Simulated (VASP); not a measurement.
# NaTl (Fd-3m) in VASP: a series of runs, part 2 of 2

VASP 6.6.1.

## 4. Electric field gradients, PBEsol (27.10 Å³/atom)

This run uses another cell than the first one, of 27.10 Å³/atom.

The input, INCAR:

```
SYSTEM = NaTl
PREC = Accurate ; ENCUT = 520
EDIFF = 1E-8 ; ISMEAR = -1
SIGMA = 0.05 ; LREAL = .False.
LASPH = .True. ; NELM = 80
ALGO = Normal ; ISIF = 2
LWAVE = .False. ; LCHARG = .False.
GGA = PS ; LEFG = .True.
NBANDS = 28
```

The input, KPOINTS:

```
Automatic mesh
0
Gamma
  10 10 10
  0 0 0
```

The input, POSCAR:

```
NaTl
1.0
    0.0000000000      3.7844543211      3.7844543211
    3.7844543211      0.0000000000      3.7844543211
    3.7844543211      3.7844543211      0.0000000000
Na Tl
2 2
Direct
    0.5000000000      0.5000000000      0.5000000000
    0.7500000000      0.7500000000      0.7500000000
    0.0000000000      0.0000000000      0.0000000000
    0.2500000000      0.2500000000      0.2500000000
```

Potentials or basis: VASP PAW PBE potentials, release 64 (Na_pv, Tl_d).

Run with:

```console
cat potpaw_PBE.64/Na_pv/POTCAR potpaw_PBE.64/Tl_d/POTCAR > POTCAR
mpirun -np 1 vasp_std > vasp.out
```

OUTCAR:

```text
SYSTEM = NaTl
   PREC = Accurate
   ENCUT = 520
   EDIFF = 1E-8
   ISMEAR = -1
   LREAL = .False.
   LASPH = .True.
   NELM = 80
   ISIF = 2
   GGA = PS

 ion  position               nearest neighbor table
   1  0.500  0.500  0.500-   4 3.28   4 3.28   4 3.28   4 3.28
   2  0.750  0.750  0.750-   3 3.28   3 3.28   3 3.28   3 3.28
   3  0.000  0.000  0.000-   2 3.28   2 3.28   2 3.28   2 3.28   4 3.28   4 3.28   4 3.28   4 3.28

   4  0.250  0.250  0.250-   3 3.28   3 3.28   3 3.28   1 3.28   3 3.28   1 3.28   1 3.28   1 3.28

  LATTYP: Found a face centered cubic cell.
 ALAT       =     7.5689086422

  Lattice vectors:

 A1 = (   0.0000000000,   3.7844543211,   3.7844543211)
 A2 = (   3.7844543211,   0.0000000000,   3.7844543211)
 A3 = (   3.7844543211,   3.7844543211,   0.0000000000)

Analysis of symmetry for initial positions (statically):
=====================================================================
 Subroutine PRICEL returns:
 Original cell was already a primitive cell.

 Routine SETGRP: Setting up the symmetry group for a
 face centered cubic supercell.
[... 946 lines left out ...]
      3.78445      3.78445      3.78445        -0.000000     -0.000000     -0.000000
      5.67668      5.67668      5.67668         0.000000      0.000000      0.000000
      0.00000      0.00000      0.00000         0.000000     -0.000000      0.000000
      1.89223      1.89223      1.89223        -0.000000     -0.000000      0.000000
 -----------------------------------------------------------------------------------
    total drift:                               -0.000000      0.000000      0.000000

  FREE ENERGIE OF THE ION-ELECTRON SYSTEM (eV)
  ---------------------------------------------------
  free  energy   TOTEN  =        -8.5833579872 eV

  energy  without entropy=       -8.5722126681  energy(sigma->0) =       -8.57778533

 Electric field gradients (V/A^2)
---------------------------------------------------------------------
 ion       V_xx      V_yy      V_zz      V_xy      V_xz      V_yz
---------------------------------------------------------------------
   1       0.000    -0.000    -0.000    -0.003    -0.003    -0.003
   2       0.000    -0.000    -0.000    -0.003    -0.003    -0.003
   3      -0.000     0.000     0.000    -0.000    -0.000    -0.000
   4      -0.000    -0.000     0.000    -0.000    -0.000    -0.000
---------------------------------------------------------------------

 Electric field gradients after diagonalization (V/A^2)
 (convention: |V_zz| > |V_xx| > |V_yy|)
----------------------------------------------------------------------
 ion       V_xx      V_yy      V_zz     asymmetry (V_yy - V_xx)/ V_zz
----------------------------------------------------------------------
   1       0.003     0.003    -0.007       0.000
   2       0.003     0.003    -0.007       0.000
   3       0.000     0.000    -0.000       0.000
   4       0.000     0.000    -0.000       0.000
----------------------------------------------------------------------

           NMR quadrupolar parameters

 Cq : quadrupolar parameter    Cq=e*Q*V_zz/h
 eta: asymmetry parameters     (V_yy - V_xx)/ V_zz
 Q  : nuclear electric quadrupole moment in mb (millibarn)
----------------------------------------------------------------------
 ion       Cq(MHz)       eta       Q (mb)
----------------------------------------------------------------------
   1      -0.000       0.000       1.000
   2      -0.000       0.000       1.000
   3      -0.000       0.000       1.000
   4      -0.000       0.000       1.000
----------------------------------------------------------------------
```

Run time: 2 min. Hardware: 1 thread of Intel Xeon Platinum 8488C (Sapphire Rapids), shared host; peak memory 0.3 GiB.

Results:

| Property | Result |
| --- | --- |
| Free energy | -8.5834 eV |
| Pressure | -0.7 GPa |
| Band gap on the k mesh | zero (bands 20 and 21 overlap by 1.14 eV) |
| Largest electric field gradient by atom | under 0.05 V/Å² on every atom |

Caveat: the PAW data sets were made with another functional, which shifts forces and pressure a little; spin-orbit coupling is left out, which moves the levels of the heavy elements.

## 5. Electric field gradients, PBEsol (27.10 Å³/atom)

This run uses another cell than the first one, of 27.10 Å³/atom.

The input, INCAR:

```
  PREC = Accurate
  ENCUT = 520
  EDIFF = 1E-8
  ISMEAR = -1
  SIGMA = 0.05
  LREAL = F
  LASPH = T
  NELM = 80
  ALGO = Normal
  ISIF = 2
  LWAVE = F
  LCHARG = F
  GGA = PS
  LEFG = T
  NBANDS = 28
```

The input, KPOINTS:

```
regular mesh
0
Gamma
  10 10 10
```

POSCAR is that of step 4.

Potentials or basis: VASP PAW PBE potentials, release 64 (Na_pv, Tl_d).

Run with:

```console
cat potpaw_PBE.64/Na_pv/POTCAR potpaw_PBE.64/Tl_d/POTCAR > POTCAR
mpirun -np 1 vasp_std > vasp.out
```

OUTCAR:

```text
PREC = Accurate
   ENCUT = 520
   EDIFF = 1E-8
   ISMEAR = -1
   LREAL = F
   LASPH = T
   NELM = 80
   ISIF = 2
   GGA = PS

 ion  position               nearest neighbor table
   1  0.500  0.500  0.500-   4 3.28   4 3.28   4 3.28   4 3.28
   2  0.750  0.750  0.750-   3 3.28   3 3.28   3 3.28   3 3.28
   3  0.000  0.000  0.000-   2 3.28   2 3.28   2 3.28   2 3.28   4 3.28   4 3.28   4 3.28   4 3.28

   4  0.250  0.250  0.250-   3 3.28   3 3.28   3 3.28   1 3.28   3 3.28   1 3.28   1 3.28   1 3.28

  LATTYP: Found a face centered cubic cell.
 ALAT       =     7.5689086422

  Lattice vectors:

 A1 = (   0.0000000000,   3.7844543211,   3.7844543211)
 A2 = (   3.7844543211,   0.0000000000,   3.7844543211)
 A3 = (   3.7844543211,   3.7844543211,   0.0000000000)

Analysis of symmetry for initial positions (statically):
=====================================================================
 Subroutine PRICEL returns:
 Original cell was already a primitive cell.

 Routine SETGRP: Setting up the symmetry group for a
 face centered cubic supercell.

 Subroutine GETGRP returns: Found 48 space group operations
 (whereof 24 operations were pure point group operations)
 out of a pool of 48 trial point group operations.

The static configuration has the point symmetry T_d .
 The point group associated with its full space group is O_h .

Analysis of symmetry for dynamics (positions and initial velocities):
=====================================================================
 Subroutine PRICEL returns:
[... 915 lines left out ...]

  FORCE on cell =-STRESS in cart. coord.  units (eV):
  Direction    XX          YY          ZZ          XY          YZ          ZX
  --------------------------------------------------------------------------------------
  -------------------------------------------------------------------------------------
  Total       -0.5035214     -0.5035214     -0.5035214     -0.0000000     -0.0000000      0.0000000
  in kB       -7.4419837     -7.4419837     -7.4419837     -0.0000000     -0.0000000      0.0000000
  external PRESSURE =      -7.4419837 kB  Pullay stress =       0.0000000 kB

 VOLUME and BASIS-vectors are now :
 -----------------------------------------------------------------------------
  energy-cutoff  :      520.00
  volume of cell :      108.40
      direct lattice vectors                 reciprocal lattice vectors
     0.000000000  3.784454321  3.784454321    -0.132119444  0.132119444  0.132119444
     3.784454321  0.000000000  3.784454321     0.132119444 -0.132119444  0.132119444
     3.784454321  3.784454321  0.000000000     0.132119444  0.132119444 -0.132119444

 POSITION                                       TOTAL-FORCE (eV/Angst)
 -----------------------------------------------------------------------------------
      3.78445      3.78445      3.78445        -0.000000     -0.000000     -0.000000
      5.67668      5.67668      5.67668         0.000000      0.000000      0.000000
      0.00000      0.00000      0.00000         0.000000     -0.000000      0.000000
      1.89223      1.89223      1.89223        -0.000000     -0.000000      0.000000
 -----------------------------------------------------------------------------------
    total drift:                               -0.000000      0.000000      0.000000

  FREE ENERGIE OF THE ION-ELECTRON SYSTEM (eV)
  ---------------------------------------------------
  free  energy   TOTEN  =        -8.5833579872 eV

  energy  without entropy=       -8.5722126681  energy(sigma->0) =       -8.57778533

 Electric field gradients (V/A^2)
---------------------------------------------------------------------
 ion       V_xx      V_yy      V_zz      V_xy      V_xz      V_yz
---------------------------------------------------------------------
   1       0.000    -0.000    -0.000    -0.003    -0.003    -0.003
   2       0.000    -0.000    -0.000    -0.003    -0.003    -0.003
   3      -0.000     0.000     0.000    -0.000    -0.000    -0.000
   4      -0.000    -0.000     0.000    -0.000    -0.000    -0.000
---------------------------------------------------------------------

 Electric field gradients after diagonalization (V/A^2)
 (convention: |V_zz| > |V_xx| > |V_yy|)
----------------------------------------------------------------------
 ion       V_xx      V_yy      V_zz     asymmetry (V_yy - V_xx)/ V_zz
----------------------------------------------------------------------
   1       0.003     0.003    -0.007       0.000
   2       0.003     0.003    -0.007       0.000
   3       0.000     0.000    -0.000       0.000
   4       0.000     0.000    -0.000       0.000
----------------------------------------------------------------------

           NMR quadrupolar parameters

 Cq : quadrupolar parameter    Cq=e*Q*V_zz/h
 eta: asymmetry parameters     (V_yy - V_xx)/ V_zz
 Q  : nuclear electric quadrupole moment in mb (millibarn)
----------------------------------------------------------------------
 ion       Cq(MHz)       eta       Q (mb)
----------------------------------------------------------------------
   1      -0.000       0.000       1.000
   2      -0.000       0.000       1.000
   3      -0.000       0.000       1.000
   4      -0.000       0.000       1.000
----------------------------------------------------------------------
```

stdout:

```text
POSCAR found type information on POSCAR NaTl
 POSCAR found :  2 types and       4 ions
 scaLAPACK will be used
 -----------------------------------------------------------------------------
|                                                                             |
|                                                                             |
|     You enforced a specific xc type in the INCAR file but a different       |
|     I HOPE YOU KNOW WHAT YOU ARE DOING!                                     |
|                                                                             |
 -----------------------------------------------------------------------------

 LDA part: xc-table for (Slater+PW92), standard interpolation
 POSCAR, INCAR and KPOINTS ok, starting setup
 FFT: planning ... GRIDC
 FFT: planning ... GRID_SOFT
 FFT: planning ... GRID
 WAVECAR not read
 entering main loop
ion   1

ion   2

ion   3

ion   4
```

It took 2.3 min on 1 thread of Intel Xeon Platinum 8488C (Sapphire Rapids), shared host; peak memory 0.3 GiB.

Results:

* Free energy: -8.5834 eV
* Pressure: -0.7 GPa
* Band gap on the k mesh: zero (bands 20 and 21 overlap by 1.14 eV)
* Largest electric field gradient by atom: under 0.05 V/Å² on every atom

Caveat: the PAW data sets were made with another functional, which shifts forces and pressure a little; spin-orbit coupling is left out, which moves the levels of the heavy elements.

## 6. Electric field gradients, PBEsol (24.49 Å³/atom)

This run uses another cell than the first one, of 24.49 Å³/atom.

The input, INCAR:

```
SYSTEM = NaTl
ALGO     = Normal         ! electronic algorithm
EDIFF    = 1E-8           ! SCF threshold, eV
ENCUT    = 520            ! plane-wave cutoff, eV
GGA      = PS             ! functional
ISIF     = 2              ! what is computed and relaxed
ISMEAR   = -1             ! smearing method
LASPH    = .TRUE.         ! aspherical terms in the spheres
LCHARG   = .FALSE.        ! write CHGCAR
LEFG     = .TRUE.       
LREAL    = .FALSE.        ! projectors in reciprocal space
LWAVE    = .FALSE.        ! write WAVECAR
NBANDS   = 28             ! bands
NELM     = 60             ! most SCF steps
PREC     = Accurate       ! precision mode
SIGMA    = 0.05           ! smearing width, eV
```

The input, KPOINTS:

```
k-points
0
G
  10 10 10
  0 0 0
```

The input, POSCAR:

```
NaTl
1.0
    0.0000000000      3.6590479919      3.6590479919
    3.6590479919      0.0000000000      3.6590479919
    3.6590479919      3.6590479919      0.0000000000
Na Tl
2 2
Direct
    0.5000000000      0.5000000000      0.5000000000
    0.7500000000      0.7500000000      0.7500000000
    0.0000000000      0.0000000000      0.0000000000
    0.2500000000      0.2500000000      0.2500000000
```

Potentials or basis: VASP PAW PBE potentials, release 64 (Na_pv, Tl_d).

Run with:

```console
cat potpaw_PBE.64/Na_pv/POTCAR potpaw_PBE.64/Tl_d/POTCAR > POTCAR
mpirun -np 1 vasp_std > vasp.out
```

OUTCAR:

```text
SYSTEM = NaTl
   EDIFF = 1E-8
   ENCUT = 520
   GGA = PS
   ISIF = 2
   ISMEAR = -1
   LASPH = .TRUE.
   LREAL = .FALSE.
   NELM = 60
   PREC = Accurate

 ion  position               nearest neighbor table
   1  0.500  0.500  0.500-   4 3.17   4 3.17   4 3.17   4 3.17
   2  0.750  0.750  0.750-   3 3.17   3 3.17   3 3.17   3 3.17
   3  0.000  0.000  0.000-   2 3.17   2 3.17   2 3.17   2 3.17   4 3.17   4 3.17   4 3.17   4 3.17

   4  0.250  0.250  0.250-   3 3.17   3 3.17   3 3.17   1 3.17   3 3.17   1 3.17   1 3.17   1 3.17

  LATTYP: Found a face centered cubic cell.
 ALAT       =     7.3180959838

  Lattice vectors:

 A1 = (   0.0000000000,   3.6590479919,   3.6590479919)
 A2 = (   3.6590479919,   0.0000000000,   3.6590479919)
 A3 = (   3.6590479919,   3.6590479919,   0.0000000000)

Analysis of symmetry for initial positions (statically):
=====================================================================
 Subroutine PRICEL returns:
 Original cell was already a primitive cell.

 Routine SETGRP: Setting up the symmetry group for a
 face centered cubic supercell.
[... 946 lines left out ...]
      3.65905      3.65905      3.65905         0.000000      0.000000     -0.000000
      5.48857      5.48857      5.48857        -0.000000     -0.000000      0.000000
      0.00000      0.00000      0.00000         0.000000      0.000000      0.000000
      1.82952      1.82952      1.82952        -0.000000     -0.000000     -0.000000
 -----------------------------------------------------------------------------------
    total drift:                               -0.000000      0.000000      0.000000

  FREE ENERGIE OF THE ION-ELECTRON SYSTEM (eV)
  ---------------------------------------------------
  free  energy   TOTEN  =        -8.5550875240 eV

  energy  without entropy=       -8.5473295450  energy(sigma->0) =       -8.55120853

 Electric field gradients (V/A^2)
---------------------------------------------------------------------
 ion       V_xx      V_yy      V_zz      V_xy      V_xz      V_yz
---------------------------------------------------------------------
   1       0.000    -0.000    -0.000     0.002     0.002     0.002
   2       0.000    -0.000    -0.000     0.002     0.002     0.002
   3       0.000    -0.000    -0.000    -0.001    -0.001    -0.001
   4       0.000    -0.000    -0.000    -0.001    -0.001    -0.001
---------------------------------------------------------------------

 Electric field gradients after diagonalization (V/A^2)
 (convention: |V_zz| > |V_xx| > |V_yy|)
----------------------------------------------------------------------
 ion       V_xx      V_yy      V_zz     asymmetry (V_yy - V_xx)/ V_zz
----------------------------------------------------------------------
   1      -0.002    -0.002     0.004       0.000
   2      -0.002    -0.002     0.004       0.000
   3       0.001     0.001    -0.002       0.000
   4       0.001     0.001    -0.002       0.000
----------------------------------------------------------------------

           NMR quadrupolar parameters

 Cq : quadrupolar parameter    Cq=e*Q*V_zz/h
 eta: asymmetry parameters     (V_yy - V_xx)/ V_zz
 Q  : nuclear electric quadrupole moment in mb (millibarn)
----------------------------------------------------------------------
 ion       Cq(MHz)       eta       Q (mb)
----------------------------------------------------------------------
   1       0.000       0.000       1.000
   2       0.000       0.000       1.000
   3      -0.000       0.000       1.000
   4      -0.000       0.000       1.000
----------------------------------------------------------------------
```

Run time: 2.2 min. Hardware: 1 thread of Intel Xeon Platinum 8488C (Sapphire Rapids), shared host; peak memory 0.29 GiB.

What came out:

* Free energy: -8.5551 eV
* Pressure: 1.8 GPa
* Band gap on the k mesh: zero (bands 20 and 21 overlap by 1.28 eV)
* Largest electric field gradient by atom: under 0.05 V/Å² on every atom

Caveat: the PAW data sets were made with another functional, which shifts forces and pressure a little; spin-orbit coupling is left out, which moves the levels of the heavy elements.

## 7. Overview

| cell | gap on the mesh (eV) | pressure (GPa) |
| --- | --- | --- |
| a = 5.283 Å, angles 60.0°, 4 atoms | none | 0.1 |
| a = 5.352 Å, angles 60.0°, 4 atoms | none | -0.7 |
| a = 5.175 Å, angles 60.0°, 4 atoms | none | 1.8 |

Alike in all rows: task electric field gradients; level PBEsol; potentials or basis VASP PAW PBE potentials, release 64 (Na_pv, Tl_d); no spin polarisation; k mesh 10 × 10 × 10; cutoff (eV) 520; smearing fermi-dirac 0.05 eV.

Caveats: the PAW data sets were made with another functional, which shifts forces and pressure a little; spin-orbit coupling is left out, which moves the levels of the heavy elements.

Absolute energies hang on the potentials; compare differences alone.
